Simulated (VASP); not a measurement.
# SrTl (P4/mmm) in VASP: further runs, part 2 of 2

VASP 6.6.1.

### 4 Single point, PBEsol

INCAR reads:

```
SYSTEM = SrTl
ALGO = Normal ; EDIFF = 1E-6
ENCUT = 520 ; GGA = PS
ISIF = 2 ; ISMEAR = 0
LASPH = .TRUE. ; LCHARG = .FALSE.
LREAL = .FALSE. ; LWAVE = .FALSE.
NBANDS = 18 ; NELM = 100
PREC = Accurate ; SIGMA = 0.15
```

KPOINTS reads:

```
k-points
0
G
  14 14 14
  0 0 0
```

POSCAR reads:

```
SrTl
1.0
    4.5259948159      0.0000000000      0.0000000000
    0.0000000000      4.5259948159      0.0000000000
    0.0000000000      0.0000000000      3.1998783348
Sr Tl
1 1
Direct
    0.0000000000      0.0000000000      0.0000000000
    0.5000000000      0.5000000000      0.5000000000
```

Potentials or basis: VASP PAW PBE potentials, release 64 (Sr_sv, Tl_d).

The run is started by

```
$ cat potpaw_PBE.64/Sr_sv/POTCAR potpaw_PBE.64/Tl_d/POTCAR > POTCAR
$ mpirun -np 1 vasp_std > vasp.out
```

OUTCAR:

```text
SYSTEM = SrTl
   EDIFF = 1E-6
   ENCUT = 520
   GGA = PS
   ISIF = 2
   ISMEAR = 0
   LASPH = .TRUE.
   LREAL = .FALSE.
   NELM = 100
   PREC = Accurate

 ion  position               nearest neighbor table
   1  0.000  0.000  0.000-   2 3.58   2 3.58   2 3.58   2 3.58   2 3.58   2 3.58   2 3.58   2 3.58

   2  0.500  0.500  0.500-   1 3.58   1 3.58   1 3.58   1 3.58   1 3.58   1 3.58   1 3.58   1 3.58

  LATTYP: Found a simple tetragonal cell.
 ALAT       =     4.5259948159
 C/A-ratio  =     0.7070000000

  Lattice vectors:

 A1 = (   4.5259948159,   0.0000000000,   0.0000000000)
 A2 = (   0.0000000000,   4.5259948159,   0.0000000000)
 A3 = (   0.0000000000,   0.0000000000,   3.1998783348)

Analysis of symmetry for initial positions (statically):
=====================================================================
 Subroutine PRICEL returns:
 Original cell was already a primitive cell.

 Routine SETGRP: Setting up the symmetry group for a
 simple tetragonal supercell.

 Subroutine GETGRP returns: Found 16 space group operations
 (whereof 16 operations were pure point group operations)
 out of a pool of 16 trial point group operations.

The static configuration has the point symmetry D_4h.

Analysis of symmetry for dynamics (positions and initial velocities):
=====================================================================
 Subroutine PRICEL returns:
 Original cell was already a primitive cell.

 Routine SETGRP: Setting up the symmetry group for a
 simple tetragonal supercell.

 Subroutine GETGRP returns: Found 16 space group operations
 (whereof 16 operations were pure point group operations)
 out of a pool of 16 trial point group operations.

The dynamic configuration has the point symmetry D_4h.

 Subroutine INISYM returns: Found 16 space group operations
 (whereof 16 operations are pure point group operations),
 and found     1 'primitive' translations

----------------------------------------------------------------------------------------

                                     Primitive cell

  volume of cell :      65.5483

  direct lattice vectors                    reciprocal lattice vectors
     4.525994816  0.000000000  0.000000000     0.220945900  0.000000000  0.000000000
     0.000000000  4.525994816  0.000000000     0.000000000  0.220945900  0.000000000
     0.000000000  0.000000000  3.199878335     0.000000000  0.000000000  0.312511882

  length of vectors
     4.525994816  4.525994816  3.199878335     0.220945900  0.220945900  0.312511882

  position of ions in fractional coordinates (direct lattice)
     0.000000000  0.000000000  0.000000000
     0.500000000  0.500000000  0.500000000

  ion indices of the primitive-cell ions
   primitive index   ion index
                 1           1
                 2           2

----------------------------------------------------------------------------------------

 KPOINTS: k-points

Automatic generation of k-mesh.
 Grid dimensions read from file:
 generate k-points for:   14   14   14

 Generating k-lattice:

  Cartesian coordinates                     Fractional coordinates (reciprocal lattice)
     0.015781850  0.000000000  0.000000000     0.071428571  0.000000000  0.000000000
     0.000000000  0.015781850  0.000000000     0.000000000  0.071428571  0.000000000
     0.000000000  0.000000000  0.022322277     0.000000000  0.000000000  0.071428571

  Length of vectors
     0.015781850  0.015781850  0.022322277

  Shift w.r.t. Gamma in fractional coordinates (k-lattice)
     0.000000000  0.000000000  0.000000000

 Subroutine IBZKPT returns following result:
 ===========================================

 Found    288 irreducible k-points:

 Following reciprocal coordinates:
            Coordinates               Weight
  0.000000  0.000000  0.000000      1.000000
  0.071429  0.000000  0.000000      4.000000
  0.142857  0.000000  0.000000      4.000000
  0.214286  0.000000  0.000000      4.000000
  0.285714  0.000000  0.000000      4.000000
  0.357143  0.000000  0.000000      4.000000
[... 16 lines left out ...]
  0.285714  0.214286  0.000000      8.000000
  0.357143  0.214286  0.000000      8.000000
 [... further k-points ...]
   k-points           NKPTS =    288   k-points in BZ     NKDIM =    288   number of bands    NBANDS=     18
   number of dos      NEDOS =    301   number of ions     NIONS =      2
   total plane-waves  NPLWV =  31104
   dimension x,y,z NGX =    36 NGY =   36 NGZ =   24
   dimension x,y,z NGXF=    72 NGYF=   72 NGZF=   48
   ions per type =               1   1
   NGX,Y,Z   is equivalent  to a cutoff of  13.22, 13.22, 12.47 a.u.
   NGXF,Y,Z  is equivalent  to a cutoff of  26.45, 26.45, 24.94 a.u.
 SYSTEM =  SrTl
   PREC   = accura    normal or accurate (medium, high low for compatibility)
   ISTART =      0    job   : 0-new  1-cont  2-samecut
   ICHARG =      2    charge: 1-file 2-atom 10-const
   ISPIN  =      1    spin polarized calculation?
   LNONCOLLINEAR =      F non collinear calculations
   LSORBIT =      F    spin-orbit coupling
   LASPH  =      T    aspherical Exc in radial PAW
   ENCUT  =  520.0 eV  38.22 Ry    6.18 a.u.   8.42  8.42  5.95*2*pi/ulx,y,z
   NELM   =    100;   NELMIN=  2; NELMDL= -5     # of ELM steps
   EDIFF  = 0.1E-05   stopping-criterion for ELM
   LREAL  =      F    real-space projection
   EDIFFG = 0.1E-04   stopping-criterion for IOM
   NSW    =      0    number of steps for IOM
   IBRION =     -1    ionic relax: 0-MD 1-quasi-New 2-CG
   NFREE  =      0    steps in history (QN), initial steepest desc. (CG)
   ISIF   =      2    stress and relaxation
   ISYM   =      2    0-nonsym 1-usesym 2-fastsym
   POTIM  = 0.5000    time-step for ionic-motion
   TEBEG  =    0.0;   TEEND  =   0.0 temperature during run
   PSTRESS=    0.0 pullay stress
   NELECT =      23.0000    total number of electrons
   NUPDOWN=      -1.0000    fix difference up-down
   EMIN   =  10.00;   EMAX   =-10.00  energy-range for DOS
   EFERMI =   0.00;   METHOD = LEGACY
   ISMEAR =     0;   SIGMA  =   0.15  broadening in eV -4-tet -1-fermi 0-gaus
   EFERMI_NEDOS =   21; number of points for ismear=-14 and -15
   IALGO  =     38    algorithm
   IMIX   =      4    mixing-type and parameters
     AMIX     =   0.40;   BMIX     =  1.00
     AMIX_MAG =   1.60;   BMIX_MAG =  1.00
  volume/ion in A,a.u.               =      32.77       221.17
  Fermi-wavevector in a.u.,A,eV,Ry     =   1.154685  2.182039 18.140618  1.333298
  Thomas-Fermi vector in A             =   2.291320
   LORBIT       =      0    0 simple, 1 ext, 2 COOP (PROOUT), +10 PAW based schemes
   GGA     = PS    functional components
   LHFCALC =     F    Hartree Fock is set to
   AEXX    =    0.0000 exact exchange contribution
   IVDW    =     0    specifies the selected vdW correction
   LEPSILON=     F    determine dielectric tensor
   LRPA    =     F    only Hartree local field effects (RPA)
 non-spin polarized calculation
 Gauss-broadening in eV      SIGMA  =   0.15
  energy-cutoff  :      520.00
  volume of cell :       65.55
 maximum number of plane-waves:      1808
 NGX is ok and might be reduce to    36
   NGX = 17   NGY = 17   NGZ = 11

 number of electron      23.0000008 magnetization

 Free energy of the ion-electron system (eV)
  ---------------------------------------------------
  ext. energy  EPLUGINS =         0.00000000
  ---------------------------------------------------
  free energy    TOTEN  =        -4.91743708 eV

  energy without entropy =       -4.90053954  energy(sigma->0) =       -4.90898831

 E-fermi :   4.3038     XC(G=0):  -9.4422

 val. band max:        4.3027329479   @ k =   0.3571   0.3571   0.4286
 cond. band min:       4.3054949936   @ k =   0.5000   0.1429   0.3571
 fundamental gap:      0.0027620457
 Fermi energy:         4.3037532628

 k-point     1 :       0.0000    0.0000    0.0000
  band No.  band energies     occupation
      1     -31.7543      2.00000
      2     -13.7015      2.00000
      3     -13.7015      2.00000
      4     -13.2934      2.00000
      5      -7.4494      2.00000
      6      -7.0113      2.00000
[... 10 lines left out ...]
     17      10.5770      0.00000
     18      10.5770      0.00000
[... 463 lines left out ...]
 k-point    24 :       0.3571    0.2143    0.0000
  band No.  band energies     occupation
      1     -31.7513      2.00000
      2     -13.7685      2.00000
      3     -13.7290      2.00000
      4     -13.2904      2.00000
      5      -7.4404      2.00000
      6      -7.0095      2.00000
[... 10 lines left out ...]
     17      10.1166      0.00000
     18      10.3744      0.00000

 [... further k-points ...]

------------------------ aborting loop because EDIFF is reached ----------------------------------------

  FORCE on cell =-STRESS in cart. coord.  units (eV):
  Direction    XX          YY          ZZ          XY          YZ          ZX
  --------------------------------------------------------------------------------------
  -------------------------------------------------------------------------------------
  Total       -1.7448960     -1.7448960      3.2506048      0.0000000     -0.0000000      0.0000000
  in kB      -42.6499533    -42.6499533     79.4535281      0.0000000     -0.0000000      0.0000000
  external PRESSURE =      -1.9487928 kB  Pullay stress =       0.0000000 kB

 VOLUME and BASIS-vectors are now :
 -----------------------------------------------------------------------------
  energy-cutoff  :      520.00
  volume of cell :       65.55
      direct lattice vectors                 reciprocal lattice vectors
     4.525994816  0.000000000  0.000000000     0.220945900  0.000000000  0.000000000
     0.000000000  4.525994816  0.000000000     0.000000000  0.220945900  0.000000000
     0.000000000  0.000000000  3.199878335     0.000000000  0.000000000  0.312511882

 POSITION                                       TOTAL-FORCE (eV/Angst)
 -----------------------------------------------------------------------------------
      0.00000      0.00000      0.00000         0.000000      0.000000      0.000000
      2.26300      2.26300      1.59994         0.000000      0.000000      0.000000
 -----------------------------------------------------------------------------------
    total drift:                                0.000000      0.000000      0.000000

  FREE ENERGIE OF THE ION-ELECTRON SYSTEM (eV)
  ---------------------------------------------------
  free  energy   TOTEN  =        -4.9174370794 eV

  energy  without entropy=       -4.9005395415  energy(sigma->0) =       -4.90898831
```

OSZICAR:

```text
N       E                     dE             d eps       ncg     rms          rms(c)
DAV:   1     0.110264582534E+03    0.11026E+03   -0.11770E+04 10376   0.117E+03
DAV:   2    -0.148883837328E+01   -0.11175E+03   -0.10988E+03 11986   0.253E+02
DAV:   3    -0.495726822625E+01   -0.34684E+01   -0.34495E+01 16546   0.353E+01
DAV:   4    -0.501830027404E+01   -0.61032E-01   -0.60909E-01 12884   0.363E+00
DAV:   5    -0.501928722805E+01   -0.98695E-03   -0.98678E-03 13444   0.440E-01    0.160E+01
DAV:   6    -0.493486259494E+01    0.84425E-01   -0.18433E-01 11122   0.297E+00    0.906E+00
DAV:   7    -0.491852006196E+01    0.16343E-01   -0.86283E-02 11700   0.232E+00    0.783E-01
DAV:   8    -0.491733300327E+01    0.11871E-02   -0.14417E-02 15484   0.714E-01    0.160E-01
DAV:   9    -0.491740641186E+01   -0.73409E-04   -0.31886E-04 12306   0.948E-02    0.726E-02
DAV:  10    -0.491743550969E+01   -0.29098E-04   -0.47591E-05 13178   0.440E-02    0.118E-02
DAV:  11    -0.491743703930E+01   -0.15296E-05   -0.27257E-06 12372   0.964E-03    0.469E-03
DAV:  12    -0.491743707941E+01   -0.40112E-07   -0.97790E-07  9278   0.555E-03
   1 F= -.49174371E+01 E0= -.49089883E+01  d E =-.168975E-01
```

It took 3.1 min on 1 thread of Intel Xeon Platinum 8259CL at 2.50GHz (Skylake/Cascade Lake), shared host; peak memory 0.47 GiB.

Results:

| Item | Value |
| --- | --- |
| Free energy | -4.9174 eV |
| Pressure | -0.2 GPa |
| Band gap on the k mesh | none (metal or under the smearing width) |

Caveat: the PAW data sets were made with another functional, which shifts forces and pressure a little. The run has no spin-orbit coupling, so splittings on Tl are missing.
